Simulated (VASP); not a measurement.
# SnS: what each functional gives, and what it costs, part 3 of 6

How far up the ladder of functionals must one climb to get the gap of SnS right? LASPH is on for some levels and off for others; the table marks which. The start is a cell from a database of measured crystal structures.

VASP 6.6.1, plane waves and PAW; the level of theory is named at each step.

Still holding for the runs below: Spin-orbit coupling is off here; with elements this heavy it splits and shifts levels by tenths of an eV or more.

So far, least gap on mesh and path (eV): step 2 (bands, level LDA, k 2×4×3) 0.720; step 3 (bands, level PBEsol, k 2×4×3) 0.708; step 4 (bands, level PBE, k 2×4×3) 0.766.

## 5. Bands with TB-mBJ, k 2×4×3

This step: TB-mBJ; plane waves and PAW (Sn_d, S) (VASP 6.6.1).

TB-mBJ is a local potential fitted to gaps: it costs far less than a hybrid but gives no energy.

The input, INCAR:

```
SYSTEM = SnS
PREC = Accurate
ENCUT = 400
EDIFF = 1E-06
NELM = 150
ISMEAR = 0
SIGMA = 0.02
LREAL = .FALSE.
ALGO = Normal
METAGGA = MBJ
LASPH = .TRUE.
NBANDS = 61
LORBIT = 11
LWAVE = .FALSE.
LCHARG = .FALSE.
KPAR = 2
NCORE = 4
```

The input, POSCAR:

```
SnS
1.0
   11.2000000000      0.0000000000      0.0000000000
    0.0000000000      3.9870000000      0.0000000000
    0.0000000000      0.0000000000      4.3340000000
Sn S
4 4
Direct
    0.1194000000      0.2500000000      0.1198000000
    0.3806000000      0.7500000000      0.6198000000
    0.6194000000      0.2500000000      0.3802000000
    0.8806000000      0.7500000000      0.8802000000
    0.8508000000      0.2500000000      0.4793000000
    0.6492000000      0.7500000000      0.9793000000
    0.3508000000      0.2500000000      0.0207000000
    0.1492000000      0.7500000000      0.5207000000
```

The input, KPOINTS:

```
Automatic mesh
0
Gamma
2 4 3
0 0 0
```

The input, KPOINTS_OPT:

```
Line mode
12
Line-mode
Reciprocal
  0.00000000   0.00000000   0.00000000 GAMMA
  0.00000000   0.50000000   0.00000000 X

  0.00000000   0.50000000   0.00000000 X
  0.00000000   0.50000000   0.50000000 S

  0.00000000   0.50000000   0.50000000 S
  0.00000000   0.00000000   0.50000000 Y

  0.00000000   0.00000000   0.50000000 Y
  0.00000000   0.00000000   0.00000000 GAMMA

  0.00000000   0.00000000   0.00000000 GAMMA
  0.50000000   0.00000000   0.00000000 Z

  0.50000000   0.00000000   0.00000000 Z
  0.50000000   0.50000000   0.00000000 U

  0.50000000   0.50000000   0.00000000 U
  0.50000000   0.50000000   0.50000000 R

  0.50000000   0.50000000   0.50000000 R
  0.50000000   0.00000000   0.50000000 T

  0.50000000   0.00000000   0.50000000 T
  0.50000000   0.00000000   0.00000000 Z

  0.00000000   0.00000000   0.50000000 Y
  0.50000000   0.00000000   0.50000000 T

  0.50000000   0.50000000   0.00000000 U
  0.00000000   0.50000000   0.00000000 X

  0.00000000   0.50000000   0.50000000 S
  0.50000000   0.50000000   0.50000000 R
```

Potentials, in the order of the species: Sn_d and S (PBE family, release 64).

The run is started by

```
$ mpirun -np 8 vasp_std
```

Numbers of over 12 decimals in the logs are rounded to 6 here.

The log of the run:

```text
[banner, memory and clock lines left out]
running    8 mpi-ranks, on    1 nodes
[...]
[... a notice as in an earlier step ...]

 LDA part: xc-table for (None), standard interpolation
 POSCAR, INCAR and KPOINTS ok, starting setup
[...]
entering main loop
       N       E                     dE             d eps       ncg     rms          rms(c)
DAV:   1     0.212625607191E+04    0.21263E+04   -0.30007E+04  1594   0.148E+03
DAV:   2     0.143965915723E+04   -0.68660E+03   -0.64369E+03  1480   0.454E+02
DAV:   3     0.130601590485E+04   -0.13364E+03   -0.12788E+03  1657   0.164E+02
DAV:   4     0.129684447368E+04   -0.91714E+01   -0.90421E+01  1760   0.452E+01
[...]
DAV:  63     0.130264697227E+04    0.33981E-04   -0.63358E-10   762   0.865E-05    0.439E-05
DAV:  64     0.130264697388E+04    0.16088E-05   -0.11854E-10   762   0.636E-05    0.684E-05
DAV:  65     0.130264697425E+04    0.37319E-06   -0.48304E-11   762   0.371E-05
   1 F= 0.13026470E+04 E0= 0.13026470E+04  d E =-.682948E-33
 Start KPOINTS_OPT (optional k-point list driver)
k-point batch [1-12\144]
       N       E                     dE             ncg
DAV:   1     0.323635570261E+04   -0.75596E+04     1699
DAV:   2    -0.529498779733E+04   -0.85313E+04     1464
DAV:   3    -0.697020380876E+04   -0.16752E+04     1628
DAV:   4    -0.708127537230E+04   -0.11107E+03     1784
[...]
DAV:   8    -0.708610984108E+04   -0.11541E-03     2244
DAV:   9    -0.708610984663E+04   -0.55477E-05     1627
DAV:  10    -0.708610984694E+04   -0.31169E-06     1062
[...]
k-point batch [133-144\144]
       N       E                     dE             ncg
DAV:   1     0.295187165808E+04   -0.25324E+05     1667
DAV:   2    -0.565965087385E+04   -0.86115E+04     1480
DAV:   3    -0.724069681754E+04   -0.15810E+04     1753
DAV:   4    -0.733522419856E+04   -0.94527E+02     1752
[...]
DAV:   8    -0.733956559619E+04   -0.86015E-04     2117
DAV:   9    -0.733956560096E+04   -0.47757E-05     1616
DAV:  10    -0.733956560124E+04   -0.27774E-06     1022
```

Run time: 2 min. Hardware: 8 MPI ranks of AMD EPYC 9R45, shared host; peak memory 1.4 GiB.

From OUTCAR (step 5):

```text
  Total     -353.4766295   -350.8666284   -350.9257541      0.0000000      0.0000000      0.0000000
  in kB    -2926.2951147  -2904.6879341  -2905.1774128      0.0000000      0.0000000      0.0000000
  external PRESSURE =   -2912.0534872 kB  Pullay stress =       0.0000000 kB

 POSITION                                       TOTAL-FORCE (eV/Angst)
 -----------------------------------------------------------------------------------
      1.33728      0.99675      0.51921        -2.620617     -0.000000     -1.940946
      4.26272      2.99025      2.68621         2.620617     -0.000000     -1.940946
      6.93728      0.99675      1.64779        -2.620617      0.000000      1.940946
      9.86272      2.99025      3.81479         2.620617      0.000000      1.940946
      9.52896      0.99675      2.07729        -0.068407     -0.000000      0.204375
      7.27104      2.99025      4.24429         0.068407      0.000000      0.204375
      3.92896      0.99675      0.08971        -0.068407     -0.000000     -0.204375
      1.67104      2.99025      2.25671         0.068407      0.000000     -0.204375
 -----------------------------------------------------------------------------------
    total drift:                                0.000000      0.000000      0.000000

  FREE ENERGIE OF THE ION-ELECTRON SYSTEM (eV)
  ---------------------------------------------------
  free  energy   TOTEN  =      1302.6469742491 eV

  energy  without entropy=     1302.6469742491  energy(sigma->0) =     1302.64697425

[... 2 parts as in an earlier step ...]

[... 1 further part left out ...]
[key lines of the parts left out:]
E-fermi :   6.3766
```

This functional is a potential without an energy, so its energies, forces and stress mean nothing and are not read.

Electronic bands along the path, in eV, zero at the valence-band top; v1 is the highest filled band, c1 the lowest empty one:

```csv
point,v4,v3,v2,v1,c1,c2,c3,c4
Γ,-2.31,-1.31,-1.03,-0.71,1.23,3.26,3.31,3.33
0.45 of the way,-2.01,-1.06,-0.82,-0.44,1.65,1.66,2.95,2.97
X,-1.06,-1.06,-1.05,-1.05,1.57,1.57,1.90,1.90
0.45 of the way,-2.22,-2.22,-1.02,-1.02,1.57,1.57,2.95,2.95
S,-2.53,-2.53,-1.64,-1.64,3.02,3.02,3.11,3.11
0.55 of the way,-1.53,-1.53,-0.99,-0.99,1.84,1.84,3.16,3.16
Y,-1.06,-1.06,-0.07,-0.07,1.80,1.80,2.22,2.22
0.45 of the way,-1.52,-1.18,-0.65,-0.30,1.70,1.78,2.60,2.69
Γ,-2.31,-1.31,-1.03,-0.71,1.23,3.26,3.31,3.33
0.55 of the way,-2.37,-1.93,-0.92,-0.74,1.94,3.06,3.15,3.37
Z,-2.50,-2.50,-0.81,-0.81,2.85,2.85,3.06,3.06
0.55 of the way,-1.76,-1.76,-0.62,-0.62,1.87,1.87,2.88,2.88
U,-1.14,-1.14,-1.14,-1.14,1.89,1.89,1.89,1.89
0.45 of the way,-1.64,-1.64,-1.64,-1.64,2.51,2.51,2.51,2.51
R,-1.86,-1.86,-1.86,-1.86,2.88,2.88,2.88,2.88
0.55 of the way,-1.59,-1.59,-1.34,-1.34,2.67,2.67,3.22,3.22
T,-0.95,-0.95,-0.07,-0.07,1.76,1.76,2.24,2.24
0.45 of the way,-1.24,-1.24,-0.78,-0.78,2.21,2.21,3.03,3.03
Z,-2.50,-2.50,-0.81,-0.81,2.85,2.85,3.06,3.06
jump to Y,-1.06,-1.06,-0.07,-0.07,1.80,1.80,2.22,2.22
0.55 of the way,-0.99,-0.99,-0.07,-0.07,1.76,1.76,2.26,2.26
T,-0.95,-0.95,-0.07,-0.07,1.76,1.76,2.24,2.24
jump to U,-1.14,-1.14,-1.14,-1.14,1.89,1.89,1.89,1.89
0.55 of the way,-1.10,-1.10,-1.09,-1.09,1.66,1.66,1.95,1.95
X,-1.06,-1.06,-1.05,-1.05,1.57,1.57,1.90,1.90
jump to S,-2.53,-2.53,-1.64,-1.64,3.02,3.02,3.11,3.11
```

Of the projections kept (Sn, S), the largest for each band there; the rest of the weight can lie on other orbitals:

```csv
point,v4,v3,v2,v1,c1,c2,c3,c4
Γ,S 0.85,S 0.52,S 0.71,S 0.65,Sn 0.92,Sn 0.79,Sn 0.74,Sn 0.75
X,Sn 0.54,Sn 0.54,Sn 0.58,Sn 0.58,Sn 0.76,Sn 0.76,Sn 0.62,Sn 0.62
S,Sn 0.51,Sn 0.51,S 0.62,S 0.62,Sn 0.69,Sn 0.69,Sn 0.56,Sn 0.56
Y,S 0.60,S 0.60,Sn 0.59,Sn 0.59,Sn 0.75,Sn 0.75,Sn 0.60,Sn 0.60
Γ,S 0.85,S 0.52,S 0.71,S 0.65,Sn 0.92,Sn 0.79,Sn 0.74,Sn 0.75
Z,S 0.83,S 0.83,S 0.67,S 0.67,Sn 0.71,Sn 0.71,Sn 0.83,Sn 0.83
```

The gap is 1.09 eV, indirect. Against LDA that is +0.37 eV; this run took 1.7 times the core time.

## 6. Bands with AM05, k 2×4×3

This step: AM05; plane waves and PAW (Sn_d, S) (VASP 6.6.1).

AM05 is built from the electron gas and the surface model, and does well on lattice constants.

Changes to INCAR since step 5:

```diff
@@ -4,3 +4,3 @@
 EDIFF = 1E-06
-NELM = 150
+NELM = 100
 ISMEAR = 0
@@ -9,4 +9,3 @@
 ALGO = Normal
-METAGGA = MBJ
-LASPH = .TRUE.
+GGA = AM
 NBANDS = 61
```

POSCAR is that of step 5.

KPOINTS is that of step 5.

KPOINTS_OPT is that of step 5.

The run is started by

```
$ mpirun -np 8 vasp_std
```

The log of the run:

```text
[... set-up lines as in an earlier step ...]
 entering main loop
       N       E                     dE             d eps       ncg     rms          rms(c)
DAV:   1     0.817573117451E+03    0.81757E+03   -0.30434E+04  1635   0.151E+03
DAV:   2     0.111077019201E+03   -0.70650E+03   -0.66255E+03  1480   0.473E+02
DAV:   3    -0.276362634023E+02   -0.13871E+03   -0.13308E+03  1647   0.168E+02
DAV:   4    -0.370620596021E+02   -0.94258E+01   -0.93121E+01  1752   0.466E+01
[...]
DAV:  12    -0.362518506294E+02    0.43154E-05   -0.40209E-05  2041   0.311E-02    0.111E-02
DAV:  13    -0.362518537466E+02   -0.31173E-05   -0.97319E-06  1427   0.159E-02    0.445E-03
DAV:  14    -0.362518536969E+02    0.49751E-07   -0.64211E-07  1027   0.428E-03
   1 F= -.36251854E+02 E0= -.36251854E+02  d E =-.543650E-35
 Start KPOINTS_OPT (optional k-point list driver)
k-point batch [1-12\144]
       N       E                     dE             ncg
DAV:   1     0.347330643784E+04   -0.73227E+04     1627
DAV:   2    -0.501331904356E+04   -0.84866E+04     1464
DAV:   3    -0.668547925388E+04   -0.16722E+04     1654
DAV:   4    -0.680365298879E+04   -0.11817E+03     1736
[...]
DAV:   8    -0.680738811802E+04   -0.78765E-04     1991
DAV:   9    -0.680738811958E+04   -0.15554E-05     1289
DAV:  10    -0.680738811978E+04   -0.19788E-06     1072
[...]
k-point batch [133-144\144]
       N       E                     dE             ncg
DAV:   1     0.310410801942E+04   -0.25171E+05     1633
DAV:   2    -0.539256882917E+04   -0.84967E+04     1480
DAV:   3    -0.698260450947E+04   -0.15900E+04     1741
DAV:   4    -0.708125737740E+04   -0.98653E+02     1752
[...]
DAV:   8    -0.708428018584E+04   -0.45861E-04     1949
DAV:   9    -0.708428018749E+04   -0.16424E-05     1232
DAV:  10    -0.708428018771E+04   -0.22037E-06      964
```

Run time: 72 s. Hardware: 8 MPI ranks; peak memory 1.4 GiB; 9.3 min of CPU time.

Parts of OUTCAR (step 6):

```text
  Total        0.1909329     -0.8742039     -1.1121563      0.0000000      0.0000000      0.0000000
  in kB        1.5806586     -7.2371929     -9.2071085      0.0000000      0.0000000      0.0000000
  external PRESSURE =      -4.9545476 kB  Pullay stress =       0.0000000 kB

 POSITION                                       TOTAL-FORCE (eV/Angst)
 -----------------------------------------------------------------------------------
      1.33728      0.99675      0.51921        -0.018922     -0.000000      0.016846
      4.26272      2.99025      2.68621         0.018922      0.000000      0.016846
      6.93728      0.99675      1.64779        -0.018922     -0.000000     -0.016846
      9.86272      2.99025      3.81479         0.018922     -0.000000     -0.016846
      9.52896      0.99675      2.07729         0.127849     -0.000000      0.025716
      7.27104      2.99025      4.24429        -0.127849     -0.000000      0.025716
      3.92896      0.99675      0.08971         0.127849     -0.000000     -0.025716
      1.67104      2.99025      2.25671        -0.127849     -0.000000     -0.025716
 -----------------------------------------------------------------------------------
    total drift:                                0.000000      0.000000      0.000000

  FREE ENERGIE OF THE ION-ELECTRON SYSTEM (eV)
  ---------------------------------------------------
  free  energy   TOTEN  =       -36.2518536969 eV

  energy  without entropy=      -36.2518536969  energy(sigma->0) =      -36.25185370

[... 2 parts as in an earlier step ...]

[... 1 further part left out ...]
[key lines of the parts left out:]
E-fermi :   6.2171
```

Electronic bands along the path, in eV, zero at the valence-band top; v1 is the highest filled band, c1 the lowest empty one:

```csv
point,v4,v3,v2,v1,c1,c2,c3,c4
Γ,-1.91,-1.20,-0.79,-0.54,0.88,2.87,2.91,2.99
0.45 of the way,-1.80,-0.82,-0.75,-0.36,1.29,1.35,2.64,2.80
X,-1.03,-1.03,-0.94,-0.94,1.22,1.22,1.63,1.63
0.45 of the way,-2.12,-2.12,-0.86,-0.86,1.26,1.26,2.71,2.71
S,-2.42,-2.42,-1.47,-1.47,2.77,2.77,2.96,2.96
0.55 of the way,-1.41,-1.41,-0.84,-0.84,1.53,1.53,2.91,2.91
Y,-0.99,-0.99,-0.11,-0.11,1.46,1.46,1.96,1.96
0.45 of the way,-1.40,-0.98,-0.59,-0.19,1.32,1.44,2.26,2.46
Γ,-1.91,-1.20,-0.79,-0.54,0.88,2.87,2.91,2.99
0.55 of the way,-1.98,-1.81,-0.72,-0.56,1.68,2.66,2.73,3.10
Z,-2.13,-2.13,-0.62,-0.62,2.60,2.60,2.66,2.66
0.55 of the way,-1.63,-1.63,-0.53,-0.53,1.60,1.60,2.60,2.60
U,-1.10,-1.10,-1.10,-1.10,1.60,1.60,1.60,1.60
0.45 of the way,-1.54,-1.54,-1.54,-1.54,2.28,2.28,2.28,2.28
R,-1.66,-1.66,-1.66,-1.66,2.60,2.60,2.60,2.60
0.55 of the way,-1.59,-1.59,-1.18,-1.18,2.47,2.47,2.96,2.96
T,-0.78,-0.78,-0.07,-0.07,1.41,1.41,1.90,1.90
0.45 of the way,-1.14,-1.14,-0.67,-0.67,1.91,1.91,2.73,2.73
Z,-2.13,-2.13,-0.62,-0.62,2.60,2.60,2.66,2.66
jump to Y,-0.99,-0.99,-0.11,-0.11,1.46,1.46,1.96,1.96
0.55 of the way,-0.85,-0.85,-0.08,-0.08,1.40,1.40,1.95,1.95
T,-0.78,-0.78,-0.07,-0.07,1.41,1.41,1.90,1.90
jump to U,-1.10,-1.10,-1.10,-1.10,1.60,1.60,1.60,1.60
0.55 of the way,-1.09,-1.09,-0.99,-0.99,1.33,1.33,1.69,1.69
X,-1.03,-1.03,-0.94,-0.94,1.22,1.22,1.63,1.63
jump to S,-2.42,-2.42,-1.47,-1.47,2.77,2.77,2.96,2.96
```

Of the projections kept (Sn, S), the largest for each band there; the rest of the weight can lie on other orbitals:

```csv
point,v4,v3,v2,v1,c1,c2,c3,c4
Γ,S 0.84,S 0.56,S 0.72,S 0.68,Sn 0.92,Sn 0.76,Sn 0.73,Sn 0.73
X,Sn 0.54,Sn 0.54,Sn 0.54,Sn 0.54,Sn 0.73,Sn 0.73,Sn 0.61,Sn 0.61
S,S 0.51,S 0.51,S 0.64,S 0.64,Sn 0.68,Sn 0.68,Sn 0.52,Sn 0.52
Y,S 0.55,S 0.55,Sn 0.58,Sn 0.58,Sn 0.71,Sn 0.71,Sn 0.57,Sn 0.57
Γ,S 0.84,S 0.56,S 0.72,S 0.68,Sn 0.92,Sn 0.76,Sn 0.73,Sn 0.73
Z,S 0.82,S 0.82,S 0.71,S 0.71,Sn 0.70,Sn 0.70,Sn 0.77,Sn 0.77
```

The gap is 0.74 eV, indirect. Against LDA that is +0.02 eV; the cost is about the same.

## 7. Starting orbitals for the hybrid

This step: PBE; plane waves and PAW (Sn_d, S) (VASP 6.6.1).

A hybrid converges badly from random orbitals, so a cheap semilocal run writes a WAVECAR on the same mesh first.

The input, INCAR:

```
SYSTEM = SnS
PREC = Accurate
ENCUT = 400
EDIFF = 1E-05
NELM = 100
ISMEAR = 0
SIGMA = 0.02
LREAL = .FALSE.
ALGO = Normal
GGA = PE
NBANDS = 49
LORBIT = 11
LWAVE = .TRUE.
LCHARG = .FALSE.
KPAR = 2
NCORE = 4
```

POSCAR is that of step 6.

KPOINTS is that of step 6.

The run is started by

```
$ mpirun -np 8 vasp_std
```

The log of the run:

```text
[... set-up lines as in an earlier step ...]
 entering main loop
       N       E                     dE             d eps       ncg     rms          rms(c)
DAV:   1     0.825132263293E+03    0.82513E+03   -0.32089E+04  1224   0.188E+03
DAV:   2     0.108113816587E+03   -0.71702E+03   -0.69598E+03  1176   0.556E+02
DAV:   3    -0.273054223426E+02   -0.13542E+03   -0.12936E+03  1418   0.197E+02
DAV:   4    -0.363571804147E+02   -0.90518E+01   -0.88942E+01  1390   0.529E+01
DAV:   5    -0.367318345091E+02   -0.37465E+00   -0.37393E+00  1406   0.110E+01    0.120E+01
DAV:   6    -0.354241402254E+02    0.13077E+01   -0.28011E+00  1668   0.803E+00    0.801E+00
DAV:   7    -0.354358037439E+02   -0.11664E-01   -0.10095E+00  1479   0.350E+00    0.272E+00
DAV:   8    -0.354246403902E+02    0.11163E-01   -0.11649E-01  1605   0.207E+00    0.494E-01
DAV:   9    -0.354248320874E+02   -0.19170E-03   -0.14643E-02  1454   0.729E-01    0.142E-01
DAV:  10    -0.354250042008E+02   -0.17211E-03   -0.12041E-03  1581   0.169E-01    0.954E-02
DAV:  11    -0.354250947606E+02   -0.90560E-04   -0.25260E-04  1493   0.843E-02    0.291E-02
DAV:  12    -0.354250989634E+02   -0.42028E-05   -0.43973E-05  1196   0.332E-02
   1 F= -.35425099E+02 E0= -.35425099E+02  d E =-.539818E-33
 writing wavefunctions
```

Elapsed: 6.2 s, on 8 MPI ranks; peak memory 1.2 GiB; 45 s of CPU time.

From OUTCAR (step 7):

```text
   k-points           NKPTS =     12   k-points in BZ     NKDIM =     12   number of bands    NBANDS=     49

   NELECT =      80.0000    total number of electrons

 E-fermi :   6.2780

 k-point     1 :       0.0000    0.0000    0.0000
  band No.  band energies     occupation
    ...
     36       4.0782      2.00000
     37       4.2969      2.00000
     38       5.0265      2.00000
     39       5.4178      2.00000
     40       5.6795      2.00000
     41       7.1446      0.00000
     42       9.1402      0.00000
     43       9.1817      0.00000
     44       9.2491      0.00000
     45       9.5663      0.00000
    ...

  Total        3.4609376      2.4687073      2.0362384      0.0000000      0.0000000      0.0000000
  in kB       28.6517521     20.4374644     16.8572231      0.0000000      0.0000000      0.0000000
  external PRESSURE =      21.9821465 kB  Pullay stress =       0.0000000 kB

 POSITION                                       TOTAL-FORCE (eV/Angst)
 -----------------------------------------------------------------------------------
      1.33728      0.99675      0.51921        -0.123525     -0.000000     -0.052355
      4.26272      2.99025      2.68621         0.123525     -0.000000     -0.052355
      6.93728      0.99675      1.64779        -0.123525      0.000000      0.052355
      9.86272      2.99025      3.81479         0.123525      0.000000      0.052355
      9.52896      0.99675      2.07729         0.191751      0.000000     -0.046989
      7.27104      2.99025      4.24429        -0.191751      0.000000     -0.046989
      3.92896      0.99675      0.08971         0.191751      0.000000      0.046989
      1.67104      2.99025      2.25671        -0.191751      0.000000      0.046989
 -----------------------------------------------------------------------------------
    total drift:                                0.000000      0.000000      0.000000

  FREE ENERGIE OF THE ION-ELECTRON SYSTEM (eV)
  ---------------------------------------------------
  free  energy   TOTEN  =       -35.4250989634 eV

  energy  without entropy=      -35.4250989634  energy(sigma->0) =      -35.42509896

[... 8 parts as in an earlier step ...]

[... 8 further parts left out ...]
```

The gap is read on the k-mesh alone, so it is an upper bound where the band edges lie off the mesh.

A gap read on the k-mesh alone can miss the band edges.

This step gave:

```yaml
scf_cycles: 12
bands: 49
free_energy_toten: -35.43 eV
fermi_energy: 6.278 eV
pressure: 2.198 GPa
valence_top_at_k: 0, 0, 0.3333
conduction_bottom_at_k: 0, 0, 0
least_direct_gap_at_k: 0, 0, 0.3333
gap_on_the_k_mesh: 1.033 eV
least_direct_gap_on_the_k_mesh: 1.280 eV
```

Force by atom:

```csv
atom,x (eV/Å),y (eV/Å),z (eV/Å),size
Sn1,-0.124,0.000,-0.052,0.134
Sn2,0.124,0.000,-0.052,0.134
Sn3,-0.124,0.000,0.052,0.134
Sn4,0.124,0.000,0.052,0.134
S5,0.192,0.000,-0.047,0.197
S6,-0.192,0.000,-0.047,0.197
S7,0.192,0.000,0.047,0.197
S8,-0.192,0.000,0.047,0.197
```

(Part 3 of 6 ends here.)

[Lines on the potential files, build, host, timing and source positions are cut from VASP's logs without a mark.]

[Logs are printed without paths, hosts, clocks, repeated set-up lines and the standing remarks that a program may print on its own settings, such as how far it seeks lower states.]

[Hosts, paths, dates, database ids (printed as entryN), source tags and the programs' standing remarks are cut or masked in the printed files.]

[A measured line is paired with the nearest computed mode of its activity, which favours agreement.]

[In band tables of VASP the shares of atoms and orbitals are scaled to a sum of 1 inside the atoms' spheres.]
